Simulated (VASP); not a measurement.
Ti3AlC2, 12 atoms in the cell. The structure is hexagonal, space group P6_3/mmc (No. 194). The conventional cell has a = 3.072 Å, b = 3.072 Å, c = 18.730 Å, α = 90.00°, β = 90.00°, γ = 120.00°. Ti (site symmetry 3m) is surrounded by 3 C at 2.09 Å. Ti (site symmetry -3m) is surrounded by 6 C at 2.21 Å. Al (site symmetry -6m2) is surrounded by 6 Ti at 2.88 Å and 6 Al at 3.07 Å. C (site symmetry 3m) is surrounded by 6 Ti at 2.09 to 2.21 Å. 

- Program: VASP 6.6.1
- Task: single point
- Functional: PBE
- Potentials or basis: VASP PAW PBE potentials, release 64 (Ti_sv, Al, C)
- Cutoff: 520 eV
- k mesh: 10 × 10 × 2
- Occupations: fermi-dirac, width 0.05 eV
- Spin: no spin polarisation
- Further INCAR settings: ALGO = Normal; EDIFF = 1e-07; NBANDS = 59

Potentials or basis: VASP PAW PBE potentials, release 64 (Ti_sv, Al, C).

Run with:

```console
$ cat potpaw_PBE.64/Ti_sv/POTCAR potpaw_PBE.64/Al/POTCAR potpaw_PBE.64/C/POTCAR > POTCAR
$ mpirun -np 1 vasp_std > vasp.out
```

Hardware: 1 thread of Intel(R) Xeon(R) Platinum 8488C (Sapphire Rapids), on a shared host.

**Question.** How long does it take, and how much memory?

**Answer.** It took 3.6 min on 1 thread of Intel(R) Xeon(R) Platinum 8488C (Sapphire Rapids) (shared host), peak memory 0.37 GiB. Counts: scf iterations 18, k points 28.
